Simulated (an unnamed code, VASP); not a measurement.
# La2O3: VASP beside the unnamed code, part 3 of 3

One calculation is typed for both programs; each brings its own data sets. How far apart do they land? The cell is taken from a series of runs on this material, whose earlier steps may have relaxed, scaled, displaced or heated it; both programs get it as it stands.

VASP 6.6.1 and the unnamed code.

So far: Set-up; VASP: zone-centre phonons, LDA.

## Step 3: unnamed code: zone-centre phonons, LDA

Level of this step: the unnamed code beside VASP: Kohn-Sham DFT, plane waves, LDA (unnamed code).

The unnamed code runs on its PAW soft_1 files.

The same cell, functional (in two slightly different forms) and mesh now go to the unnamed code, which takes its cutoff from its data sets.

The input, input.yaml:

```yaml
crystal:
  lattice:
    - [3.921937613, 0.0, 0.0]
    - [-1.9609688065, 3.3964976049, 0.0]
    - [0.0, 0.0, 5.8690873174]
  atoms:
    - { symbol: O, position: [0.6666666667, 0.3333333333, 0.3511444082] }
    - { symbol: O, position: [0.3333333333, 0.6666666667, 0.6488555918] }
    - { symbol: O, position: [0.0, 0.0, 0.0] }
    - { symbol: La, position: [0.6666666667, 0.3333333333, 0.7568004843] }
    - { symbol: La, position: [0.3333333333, 0.6666666667, 0.2431995157] }
kpoints:
  mp_grid: { grid: [9, 9, 4] }
hamiltonian:
  xc: lda
  pseudopotentials: { kind: paw, paw: { folder: soft_1 }, xc_functional: pbe }
scf:
  occupations: { method: fixed }
output:
  eigenvalues: true
phonons:
  method: dfpt
  dielectric: true
  rigid_motions: translations
```

Run with:

```bash
$ dft run input.yaml --threads 8 --pin off --max-ram 16384MiB --backend cpu --events-out ev --progress --plain --runs-dir out
```

Numbers of over 12 decimals in the logs are rounded to 6 here.

The program printed:

```text
Engine: dft, aarch64-unknown-linux-gnu
Pseudopotentials: kind: paw
Pseudopotential: O, paw, valence charge 6, recommended cutoff 420 eV (normal), soft_1/O.paw
Pseudopotential: La, paw, valence charge 11, recommended cutoff 420 eV (normal), soft_1/La.paw
Functional definition: SPW92
  exchange = slater_x
  correlation = pw_c
Crystal: 5 atoms, lattice volume = 78.181 Å³
Basis set: ecut = 420 eV, 1519 PW (Γ), exchange–correlation on 54×54×80 points (8 copies of the dense FFT grid, shifted against one another)
Bands: 25, of which v1, the nominal top of the filled ones, is band 20 counted from 1 (19 counted from 0)
Symmetry: 12 space group operations
k-points: 95 of 324 (irreducible under 2 space group operations, time reversal used)
Non-local potential: O, projectors of the file, l = 0: 2, l = 1: 2, l = 2: 1
Non-local potential: La, projectors of the file, l = 0: 3, l = 1: 2, l = 2: 2, l = 3: 3
PAW form: soft (Blöchl's): semilocal exchange-correlation on the pseudo side does not see the compensation charge
PAW frozen core: O, regenerated for the run's functional, and the local potential with it (the file was generated under x = pbe(κ = 0.804, μ = 0.219515), c = pbe(β = 0.066725))
PAW frozen core: La, regenerated for the run's functional, and the local potential with it (the file was generated under x = pbe(κ = 0.804, μ = 0.219515), c = pbe(β = 0.066725))
PAW one-centre angular grid: O, 110 points (default); XC on 64 Gauss nodes
PAW one-centre angular grid: La, 590 points (default); XC on 64 Gauss nodes
Initial density: superposition of atomic densities (chi_scale 0.1, normalization cell, long waves kept (reshape's long-wave potential 0.02 eV rms))
Initial wavefunctions: pseudopotential atomic-orbital guess
Functional: x = slater, c = lda
SCF iter   1: F=—  HF=-13829.050066 eV  |F-HF|=—  |Δ(HF+E_count)|=         —  Δρ=7.17e-2  dr2=3.75e0  ethr=3.10e-3  ⟨swp⟩=3.9  Hψ=9623  notcnv=0  defer=154
preconditioner: auto → Resta (q_TF=auto, 2.440 Å⁻¹)  ε∞=5.8  [insulator: Δε(μ)=2.857 eV  Ē_g=11.553 eV  n_scr=22 (ndim 8)  ℏωp=25.2 eV  f_vac=0.000  ε∞_Penn≈5.8]
SCF iter   2: F=—  HF=-13828.475747 eV  |F-HF|=—  |Δ(HF+E_count)|=   5.74e-1  Δρ=3.34e-2  dr2=1.04e0  ethr=3.10e-3  ⟨swp⟩=5.0  Hψ=6387  notcnv=0  defer=175
SCF iter   3: F=—  HF=-13828.345554 eV  |F-HF|=—  |Δ(HF+E_count)|=   1.30e-1  Δρ=1.59e-2  dr2=2.74e-1  ethr=2.61e-3  ⟨swp⟩=2.0  Hψ=3970  notcnv=0  defer=171
SCF iter   4: F=—  HF=-13828.302752 eV  |F-HF|=—  |Δ(HF+E_count)|=   4.28e-2  Δρ=5.13e-3  dr2=2.60e-2  ethr=6.85e-4  ⟨swp⟩=4.2  Hψ=4478  notcnv=0  defer=267
SCF iter   5: F=—  HF=-13828.300183 eV  |F-HF|=—  |Δ(HF+E_count)|=   2.57e-3  Δρ=3.66e-3  dr2=9.84e-3  ethr=6.50e-5  ⟨swp⟩=4.6  Hψ=4350  notcnv=0  defer=279
SCF iter   6: F=—  HF=-13828.298929 eV  |F-HF|=—  |Δ(HF+E_count)|=   1.25e-3  Δρ=1.04e-3  dr2=8.87e-4  ethr=2.46e-5  ⟨swp⟩=2.5  Hψ=3522  notcnv=0  defer=281
SCF iter   7: F=—  HF=-13828.299186 eV  |F-HF|=—  |Δ(HF+E_count)|=   2.57e-4  Δρ=2.03e-4  dr2=3.61e-5  ethr=2.22e-6  ⟨swp⟩=2.6  Hψ=3842  notcnv=0  defer=281
SCF iter   8: F=—  HF=-13828.299194 eV  |F-HF|=—  |Δ(HF+E_count)|=   8.07e-6  Δρ=2.94e-5  dr2=8.52e-7  ethr=9.02e-8  ⟨swp⟩=2.1  Hψ=3513  notcnv=0  defer=272
SCF iter   9: F=—  HF=-13828.299194 eV  |F-HF|=—  |Δ(HF+E_count)|=   3.74e-8  Δρ=5.18e-6  dr2=2.20e-8  ethr=2.13e-9  ⟨swp⟩=2.1  Hψ=4242  notcnv=0  defer=259
SCF iter  10: F=—  HF=-13828.299194 eV  |F-HF|=—  |Δ(HF+E_count)|=  9.06e-10  Δρ=9.83e-7  dr2=7.93e-10  ethr=5.51e-11  ⟨swp⟩=2.4  Hψ=4097  notcnv=0  defer=259
SCF iter  11: F=-13828.299194 eV  HF=-13828.299194 eV  |F-HF|=1.64e-11  |Δ(HF+E_count)|=  1.46e-10  Δρ=2.66e-7  dr2=4.07e-11  ethr=1.00e-12  ⟨swp⟩=19.3  Hψ=20167  notcnv=0
SCF 1 converged in 11 iterations: F = -13828.299194 eV  dr2 = 4.07e-11
  greatest PAW one-centre occupation: 0.972 electrons in one spin orbital (limit 2), on the La atom at site 4 (counted from 0), in its partial waves of l = 0
NSCF: frozen V_eff on 4 k-points
DFPT response loops at Γ: preconditioner auto → Resta (q_TF=auto, 2.440 Å⁻¹)  ε∞=4.0 (no band partly filled); β = 1.00, the filter's whole step (`scf.mixing.beta` (0.50) is not read by the response loops at its default; to damp them type it under 1.00, their step now; it binds the ground state too); Broyden in place of MSR1
── the response to a field inside a basis, on 10×10×4 k-points: an SCF that follows is theirs, and a resumed run solves both again ──
Bands: 21, of which v1, the nominal top of the filled ones, is band 20 counted from 1 (19 counted from 0)
k-points: 110 of 400 (irreducible under 4 space group operations)
Initial density: handed on by an earlier stage of this run
Initial wavefunctions: pseudopotential atomic-orbital guess (no wavefunctions were taken with the density)
Eigensolver: Dense (110 Hₖ)
SCF iter   1: F=—  HF=-13828.293132 eV  |F-HF|=—  |Δ(HF+E_count)|=         —  Δρ=3.70e-4  dr2=2.18e-5  ethr=1.00e-1
preconditioner: auto → Resta (q_TF=auto, 2.440 Å⁻¹)  ε∞=5.5  [insulator: Δε(μ)=3.771 eV  Ē_g=11.813 eV  n_scr=22 (ndim 8)  ℏωp=25.2 eV  f_vac=0.018  ε∞_Penn≈5.5]
SCF iter   2: F=—  HF=-13828.293125 eV  |F-HF|=—  |Δ(HF+E_count)|=   6.44e-6  Δρ=1.53e-4  dr2=8.48e-6  ethr=5.45e-8
SCF iter   3: F=—  HF=-13828.293124 eV  |F-HF|=—  |Δ(HF+E_count)|=   1.70e-6  Δρ=8.18e-5  dr2=9.77e-7  ethr=2.12e-8
SCF iter   4: F=-13828.293123 eV  HF=-13828.293123 eV  |F-HF|=3.22e-8  |Δ(HF+E_count)|=   3.34e-7  Δρ=7.81e-6  dr2=4.01e-8  ethr=2.44e-9
SCF 1 converged in 4 iterations: F = -13828.293123 eV  dr2 = 4.01e-8
  greatest PAW one-centre occupation: 0.972 electrons in one spin orbital (limit 2), on the La atom at site 3 (counted from 0), in its partial waves of l = 0
DFPT response loops at Γ: mixed as the last ones told, above
SCF converged after 11 iterations
Free energy (F): -13828.299194 eV
Harris-Foulkes:  -13828.299194 eV  (|F-HF|=1.64e-11)
Internal energy: -13828.299194 eV  (E = F + TS)
E sigma→0 (E₀):  -13828.299194 eV
Fermi energy:    9.924853 eV
--- Per-component energies (eV) ---
  E_band       = 3.878338
  E_kinetic    = 880.982625
  E_local      = -1439.648131  (includes V_loc(G=0)·N_el)
  E_nonlocal   = 344.626262
  E_hartree    = 535.356344
  E_xc         = -499.289864
  E_vxc        = -566.833980  (∫ρ·V_xc dr)
  E_paw        = -10943.167163  (= ΣΔE_a)
  E_vpaw       = -285.963278  (= ΣTr[D̂ρ^β])
  E_aug_tail   = 0.002330  (compensation charges beyond the density's cutoff)
  E_ewald      = -2708.096015
  E_core_change = 0.934417  (= ΣΔE_core)
  E_smearing   = -0.000000  (= −TS)
  E_closure    = 0.000000  (closes the sum)
  Σ components = -13828.299194   (vs F -13828.299194, Δ=0.00e0)
--- Band table (eV; the first three rows and the last of 95) ---
  k-point 0: bands = [... 16 lower, 8.1043, 9.4422, 9.4422, 9.7047, 14.1513, 14.2853, 14.2853, 15.2578, ... 1 higher]
  k-point 1: bands = [... 16 lower, 8.5557, 9.3683, 9.5131, 9.5131, 14.3122, 14.3874, 14.3874, 15.1837, ... 1 higher]
  k-point 2: bands = [... 16 lower, 8.7292, 9.0321, 9.5959, 9.5959, 14.4845, 14.4845, 14.5470, 15.0370, ... 1 higher]
  k-point 94: bands = [... 16 lower, 9.1254, 9.1912, 9.5988, 9.8605, 14.3980, 14.6002, 14.7095, 15.1243, ... 1 higher]
--- Phonons (Γ-DFPT): 6 representative perturbations + reference, on 95 of 324 k-points (Σ response iterations 23) ---
  k mesh reduced under 2 symmetry operations, with k and −k counted as one. Each operation leaves every solved perturbation unchanged. A smaller set is not considered because the run solves the response to a homogeneous field
  ASR residual: 2.594e-4 → 0.000e0 eV/Å²; symmetrization residual: 1.429e-6 eV/Å²
  ASR residual per site (eV/Å²): 1.51e-4 1.51e-4 2.59e-4 2.96e-5 2.96e-5
  Γ frequencies (cm⁻¹): 0.00 0.00 0.00 107.99 107.99 198.10 198.10 201.60 205.25 368.12 368.12 391.43 396.56 396.56 444.57
  ε∞ (high-frequency dielectric tensor):
        4.921867    -0.000000     0.000000
        0.000000     4.921867     0.000000
        0.000000     0.000000     4.918653
  ε⁰ (static dielectric tensor: ions relaxed, cell fixed):
       25.536339     0.000000     0.000000
        0.000000    25.536339     0.000000
        0.000000     0.000000    25.331524
  ε⁰ − ε∞ (ionic part):
       20.614472     0.000000     0.000000
        0.000000    20.614472     0.000000
        0.000000     0.000000    20.412871
  softest optical mode at Γ: 107.99 cm⁻¹; the repairs (sum rule, projections) moved no ω² at Γ by more than (2.18 cm⁻¹)²
  Born effective charges Z* (e; rows j = field, columns β = displacement):
    site 0:
        -2.81997   -0.00000   -0.00000
         0.00000   -2.81997   -0.00000
        -0.00000   -0.00000   -2.64237
    site 1:
        -2.81997   -0.00000   -0.00000
         0.00000   -2.81997   -0.00000
        -0.00000   -0.00000   -2.64237
    site 2:
        -2.77308    0.00000   -0.00000
         0.00000   -2.77308   -0.00000
        -0.00000   -0.00000   -2.53195
    site 3:
         4.20651    0.00000    0.00000
        -0.00000    4.20651    0.00000
         0.00000    0.00000    3.90835
    site 4:
         4.20651    0.00000    0.00000
        -0.00000    4.20651    0.00000
         0.00000    0.00000    3.90835
  Z* charge neutrality: 9.976e-4 e pre-enforcement
  solved inside a basis spanned on kpoints, on 10×10×4 k-points, its susceptibility summed on 12×12×8: ε∞ is read to err by 1.3e-2, Z* by 1.4e-2 e (field_mesh: kpoints solves on kpoints); Z* is corrected for what the basis lacks
  optical modes at Γ without the LO–TO term, one row a degenerate level:
      ω (cm⁻¹)  modes    IR ((D/Å)²/amu)
[...]
optical modes at Γ + LO–TO along q̂ = [1.0000, 0.0000, 0.0000]:
      ω (cm⁻¹)  modes    IR ((D/Å)²/amu)
[...]
optical modes at Γ + LO–TO along q̂ = [0.0000, 1.0000, 0.0000]:
      ω (cm⁻¹)  modes    IR ((D/Å)²/amu)
[...]
optical modes at Γ + LO–TO along q̂ = [0.0000, 0.0000, 1.0000]:
      ω (cm⁻¹)  modes    IR ((D/Å)²/amu)
        107.99      2             0.0000
        198.10      2            50.9552
        201.60      1             0.0000
        368.12      2            28.8475
        391.43      1             0.0000
        394.99      1             7.1918
        396.56      2             0.0000
        524.27      1            27.2633
```

Elapsed: 1.7 min, on 8 threads of Arm Neoverse N1, shared host; peak memory 1.2 GiB.

In the SCF lines HF is the Harris–Foulkes energy and dr2 the Hartree energy of the density residual, in eV; the loop may stop once dr2 is under the threshold and the program's other checks hold. Hψ counts applications of the Hamiltonian.

## Step 4: Side by side

Known differences besides the potentials themselves: the two LDA forms differ slightly; fixed occupations in the unnamed code, narrow Gaussian smearing in VASP; VASP's response is taken on the typed mesh, the unnamed code refines its own for the field response alone; the cutoff is 420 eV in the unnamed code and 600 eV in VASP; VASP's log shows a relativistic correction to its local exchange, the unnamed code's none; VASP's log repeats an internal error in its field response. Total energies have different zeros and are not compared.

Both answers:

```csv
quantity,unnamed code,VASP,difference
ε∞ xx,4.92,4.93,-0.07 %
ε∞ yy,4.92,4.93,-0.07 %
ε∞ zz,4.92,4.92,-0.05 %
Born charge of O1 (mean of the diagonal) (e),-2.76,-2.74,-0.02
Born charge of La4 (mean of the diagonal) (e),4.11,4.10,+0.01
optical mode 1 to 2 (cm⁻¹),108.0,109.4,-1.28 %
optical mode 3 to 4 (cm⁻¹),198.1,198.8,-0.36 %
optical mode 5 (cm⁻¹),201.6,201.8,-0.09 %
optical mode 6 (cm⁻¹),205.2,205.3,-0.01 %
optical mode 7 to 8 (cm⁻¹),368.1,367.9,+0.06 %
optical mode 9 (cm⁻¹),391.4,391.2,+0.07 %
optical mode 10 to 11 (cm⁻¹),396.6,396.1,+0.12 %
optical mode 12 (cm⁻¹),444.6,444.8,-0.05 %
```

Modes are paired by rising frequency, not by their patterns, so a pair may set unlike modes beside each other; they are those without the splitting of longitudinal modes.

## Step 5: Outcome

```
r.m.s. difference of the optical zone-centre modes, each program's sorted by frequency (zone-centre phonons, LDA) : 0.69 cm⁻¹
difference in optical mode 1 to 2 (zone-centre phonons, LDA)                                                      : -1.3 %
```

The r.m.s. difference of the optical zone-centre modes, each program's sorted by frequency is 0.69 cm⁻¹ (zone-centre phonons, LDA). Among the rows given in per cent, the largest difference of the zone-centre phonons, LDA pair is in optical mode 1 to 2, -1.3 %. Such differences can come from data sets, numerical settings and the points named under the comparisons, not from the functional's error against experiment.

[Lines on the potential files, build, host, timing and source positions are cut from VASP's logs without a mark.]

[Logs are printed without paths, hosts, clocks, repeated set-up lines and the standing remarks that a program may print on its own settings, such as how far it seeks lower states.]

[Hosts, paths, dates, database ids (printed as entryN), source tags and the programs' standing remarks are cut or masked in the printed files.]

[VASP runs that did not converge can be left out without a line of their own.]
